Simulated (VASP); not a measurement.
# BIr (P-6m2) in VASP: single point with PBEsol

Aim: the single point of BIr with PBEsol.

Program: VASP 6.6.1. These are calculated values, not measurements. Logs are shortened: lines on timing, memory, paths and dates and some standing lists are left out, and cuts for length are marked.

### Step 1. The cell of the first run

It takes space group P-6m2 (No. 187, hexagonal). Conventional cell: a = 3.042 Å, b = 3.042 Å, c = 2.703 Å, α = 90.00°, β = 90.00°, γ = 120.00°. Within 2.9 Å of B (site symmetry -6m2) lie 6 Ir at 2.22 Å and 2 B at 2.70 Å. Within 2.9 Å of Ir (site symmetry -6m2) lie 6 B at 2.22 Å and 2 Ir at 2.70 Å.

### Step 2. Single point, PBEsol

INCAR

```
SYSTEM = BIr
PREC = Accurate
ENCUT = 500
EDIFF = 1E-6
ISMEAR = -1
SIGMA = 0.1
LREAL = .False.
LASPH = .True.
NELM = 120
ALGO = Normal
ISIF = 2
LWAVE = .False.
LCHARG = .False.
GGA = PS
NBANDS = 13
GGA_COMPAT = .False.
```

KPOINTS

```
Automatic mesh
0
Gamma
  6 6 6
  0 0 0
```

POSCAR

```
BIr
1.0
    3.0421080000      0.0000000000      0.0000000000
   -1.5210540000      2.6345430000      0.0000000000
    0.0000000000      0.0000000000      2.7029720000
B Ir
1 1
Direct
    0.3333333333      0.6666666667      0.5000000000
    0.0000000000      0.0000000000      0.0000000000
```

Potentials or basis: VASP PAW PBE potentials, release 64 (B, Ir).

Run with:

```bash
cat potpaw_PBE.64/B/POTCAR potpaw_PBE.64/Ir/POTCAR > POTCAR
mpirun -np 1 vasp_std > vasp.out
```

OUTCAR:

```text
SYSTEM = BIr
   PREC = Accurate
   ENCUT = 500
   EDIFF = 1E-6
   ISMEAR = -1
   LREAL = .False.
   LASPH = .True.
   NELM = 120
   ISIF = 2
   GGA = PS

 ion  position               nearest neighbor table
   1  0.333  0.667  0.500-   2 2.22   2 2.22   2 2.22   2 2.22   2 2.22   2 2.22
   2  0.000  0.000  0.000-   1 2.22   1 2.22   1 2.22   1 2.22   1 2.22   1 2.22

  LATTYP: Found a hexagonal cell.
 ALAT       =     3.0421080000
 C/A-ratio  =     0.8885194083

  Lattice vectors:

 A1 = (   3.0421080000,   0.0000000000,   0.0000000000)
 A2 = (  -1.5210540000,   2.6345430000,   0.0000000000)
 A3 = (   0.0000000000,   0.0000000000,   2.7029720000)

Analysis of symmetry for initial positions (statically):
=====================================================================
 Subroutine PRICEL returns:
 Original cell was already a primitive cell.

 Routine SETGRP: Setting up the symmetry group for a
 hexagonal supercell.

 Subroutine GETGRP returns: Found 12 space group operations
 (whereof 12 operations were pure point group operations)
 out of a pool of 24 trial point group operations.

The static configuration has the point symmetry D_3h.

Analysis of symmetry for dynamics (positions and initial velocities):
=====================================================================
 Subroutine PRICEL returns:
 Original cell was already a primitive cell.

 Routine SETGRP: Setting up the symmetry group for a
 hexagonal supercell.

 Subroutine GETGRP returns: Found 12 space group operations
 (whereof 12 operations were pure point group operations)
 out of a pool of 24 trial point group operations.

The dynamic configuration has the point symmetry D_3h.

 Subroutine INISYM returns: Found 12 space group operations
 (whereof 12 operations are pure point group operations),
 and found     1 'primitive' translations

----------------------------------------------------------------------------------------

                                     Primitive cell

  volume of cell :      21.6631

  direct lattice vectors                    reciprocal lattice vectors
     3.042108000  0.000000000  0.000000000     0.328719427  0.189786236  0.000000000
    -1.521054000  2.634543000  0.000000000     0.000000000  0.379572472  0.000000000
     0.000000000  0.000000000  2.702972000     0.000000000  0.000000000  0.369963137

  length of vectors
     3.042108000  3.042108165  2.702972000     0.379572493  0.379572472  0.369963137

  position of ions in fractional coordinates (direct lattice)
     0.333333333  0.666666667  0.500000000
     0.000000000  0.000000000  0.000000000

[... 87 lines left out ...]
   NELECT =      12.0000    total number of electrons
   NUPDOWN=      -1.0000    fix difference up-down
   EMIN   =  10.00;   EMAX   =-10.00  energy-range for DOS
   EFERMI =   0.00;   METHOD = LEGACY
   ISMEAR =    -1;   SIGMA  =   0.10  broadening in eV -4-tet -1-fermi 0-gaus
   EFERMI_NEDOS =   21; number of points for ismear=-14 and -15
   IALGO  =     38    algorithm
   IMIX   =      4    mixing-type and parameters
     AMIX     =   0.40;   BMIX     =  1.00
     AMIX_MAG =   1.60;   BMIX_MAG =  1.00
  volume/ion in A,a.u.               =      10.83        73.10
  Fermi-wavevector in a.u.,A,eV,Ry     =   1.344502  2.540740 24.595053  1.807685
  Thomas-Fermi vector in A             =   2.472490
   LORBIT       =      0    0 simple, 1 ext, 2 COOP (PROOUT), +10 PAW based schemes
   GGA     = PS    functional components
   LHFCALC =     F    Hartree Fock is set to
   AEXX    =    0.0000 exact exchange contribution
   IVDW    =     0    specifies the selected vdW correction
   LEPSILON=     F    determine dielectric tensor
   LRPA    =     F    only Hartree local field effects (RPA)
 non-spin polarized calculation
  energy-cutoff  :      500.00
  volume of cell :       21.66
 maximum number of plane-waves:       573
 NGX is ok and might be reduce to    24
   NGX = 11   NGY = 11   NGZ =  9

 number of electron      12.0000001 magnetization

 Free energy of the ion-electron system (eV)
  ---------------------------------------------------
  ext. energy  EPLUGINS =         0.00000000
  ---------------------------------------------------
  free energy    TOTEN  =       -17.25227467 eV

  energy without entropy =      -17.21974661  energy(sigma->0) =      -17.23601064

 E-fermi :   9.1249     XC(G=0): -13.2529

 val. band max:        9.0310578973   @ k =   0.3333   0.1667   0.3333
 cond. band min:       9.1560426849   @ k =   0.3333   0.1667   0.5000
 fundamental gap:      0.1249847875
 Fermi energy:         9.1248988498

 k-point     1 :       0.0000    0.0000    0.0000
  band No.  band energies     occupation
      1      -4.1740      2.00000
      2       2.6728      2.00000
      3       4.0340      2.00000
      4       4.0340      2.00000
      5       8.0286      1.99997
      6       8.0286      1.99997
      7      11.8171      0.00000
      8      14.8052      0.00000
      9      14.8052      0.00000
     10      17.3198      0.00000
     11      23.0302      0.00000
     12      23.0302      0.00000
     13      23.5232      0.00000
[... 354 lines left out ...]
  band No.  band energies     occupation
      1       0.0059      2.00000
      2       1.8851      2.00000
      3       3.4866      2.00000
      4       5.6087      2.00000
      5       5.8411      2.00000
      6       7.6267      2.00000
      7      10.7563      0.00000
      8      14.1938      0.00000
      9      16.3966      0.00000
     10      17.5073      0.00000
     11      20.8435      0.00000
     12      23.2711      0.00000
     13      24.7459      0.00000

 [... further k-points ...]

------------------------ aborting loop because EDIFF is reached ----------------------------------------

  FORCE on cell =-STRESS in cart. coord.  units (eV):
  Direction    XX          YY          ZZ          XY          YZ          ZX
  --------------------------------------------------------------------------------------
  -------------------------------------------------------------------------------------
  Total       -0.5796694     -0.5796695     -0.2638418      0.0000000     -0.0000000      0.0000000
  in kB      -42.8715835    -42.8715898    -19.5133894      0.0000000     -0.0000000      0.0000000
  external PRESSURE =     -35.0855209 kB  Pullay stress =       0.0000000 kB

 VOLUME and BASIS-vectors are now :
 -----------------------------------------------------------------------------
  energy-cutoff  :      500.00
  volume of cell :       21.66
      direct lattice vectors                 reciprocal lattice vectors
     3.042108000  0.000000000  0.000000000     0.328719427  0.189786236  0.000000000
    -1.521054000  2.634543000  0.000000000     0.000000000  0.379572472  0.000000000
     0.000000000  0.000000000  2.702972000     0.000000000  0.000000000  0.369963137

 POSITION                                       TOTAL-FORCE (eV/Angst)
 -----------------------------------------------------------------------------------
     -0.00000      1.75636      1.35149        -0.000000      0.000000      0.000000
      0.00000      0.00000      0.00000         0.000000     -0.000000      0.000000
 -----------------------------------------------------------------------------------
    total drift:                                0.000000     -0.000000      0.000000

  FREE ENERGIE OF THE ION-ELECTRON SYSTEM (eV)
  ---------------------------------------------------
  free  energy   TOTEN  =       -17.2522746737 eV

  energy  without entropy=      -17.2197466129  energy(sigma->0) =      -17.23601064
```

OSZICAR:

```text
N       E                     dE             d eps       ncg     rms          rms(c)
DAV:   1     0.613033227251E+02    0.61303E+02   -0.55012E+03   744   0.841E+02
DAV:   2    -0.165506948850E+02   -0.77854E+02   -0.69703E+02   753   0.212E+02
DAV:   3    -0.188628142968E+02   -0.23121E+01   -0.22894E+01   923   0.410E+01
DAV:   4    -0.188813137469E+02   -0.18499E-01   -0.18495E-01   818   0.347E+00
DAV:   5    -0.188816374688E+02   -0.32372E-03   -0.32372E-03   946   0.498E-01    0.226E+01
DAV:   6    -0.173963206997E+02    0.14853E+01   -0.94751E+00   889   0.276E+01    0.492E+00
DAV:   7    -0.172800568152E+02    0.11626E+00   -0.62998E-01   863   0.813E+00    0.414E+00
DAV:   8    -0.172531502014E+02    0.26907E-01   -0.16827E-02   818   0.995E-01    0.575E-01
DAV:   9    -0.172522720381E+02    0.87816E-03   -0.28486E-03  1035   0.433E-01    0.482E-02
DAV:  10    -0.172522744143E+02   -0.23762E-05   -0.78951E-05   898   0.787E-02    0.199E-02
DAV:  11    -0.172522746737E+02   -0.25939E-06   -0.26683E-06   831   0.134E-02
   1 F= -.17252275E+02 E0= -.17236011E+02  d E =-.325281E-01
```

Wall time 3 s (1 thread of Intel Xeon 6975P-C (Granite Rapids), shared host); peak memory 0.13 GiB.

Results:

```
Free energy            : -17.2523 eV
Pressure               : -3.5 GPa
Band gap on the k mesh : zero (band 6 reaches 9.16 eV, above the bottom of band 7 at 8.05 eV)
```

Caveat: the k points lie up to 0.40 Å⁻¹ apart; the PAW data sets were made with another functional, which shifts forces and pressure a little; spin-orbit coupling is left out, which moves the levels of the heavy elements.
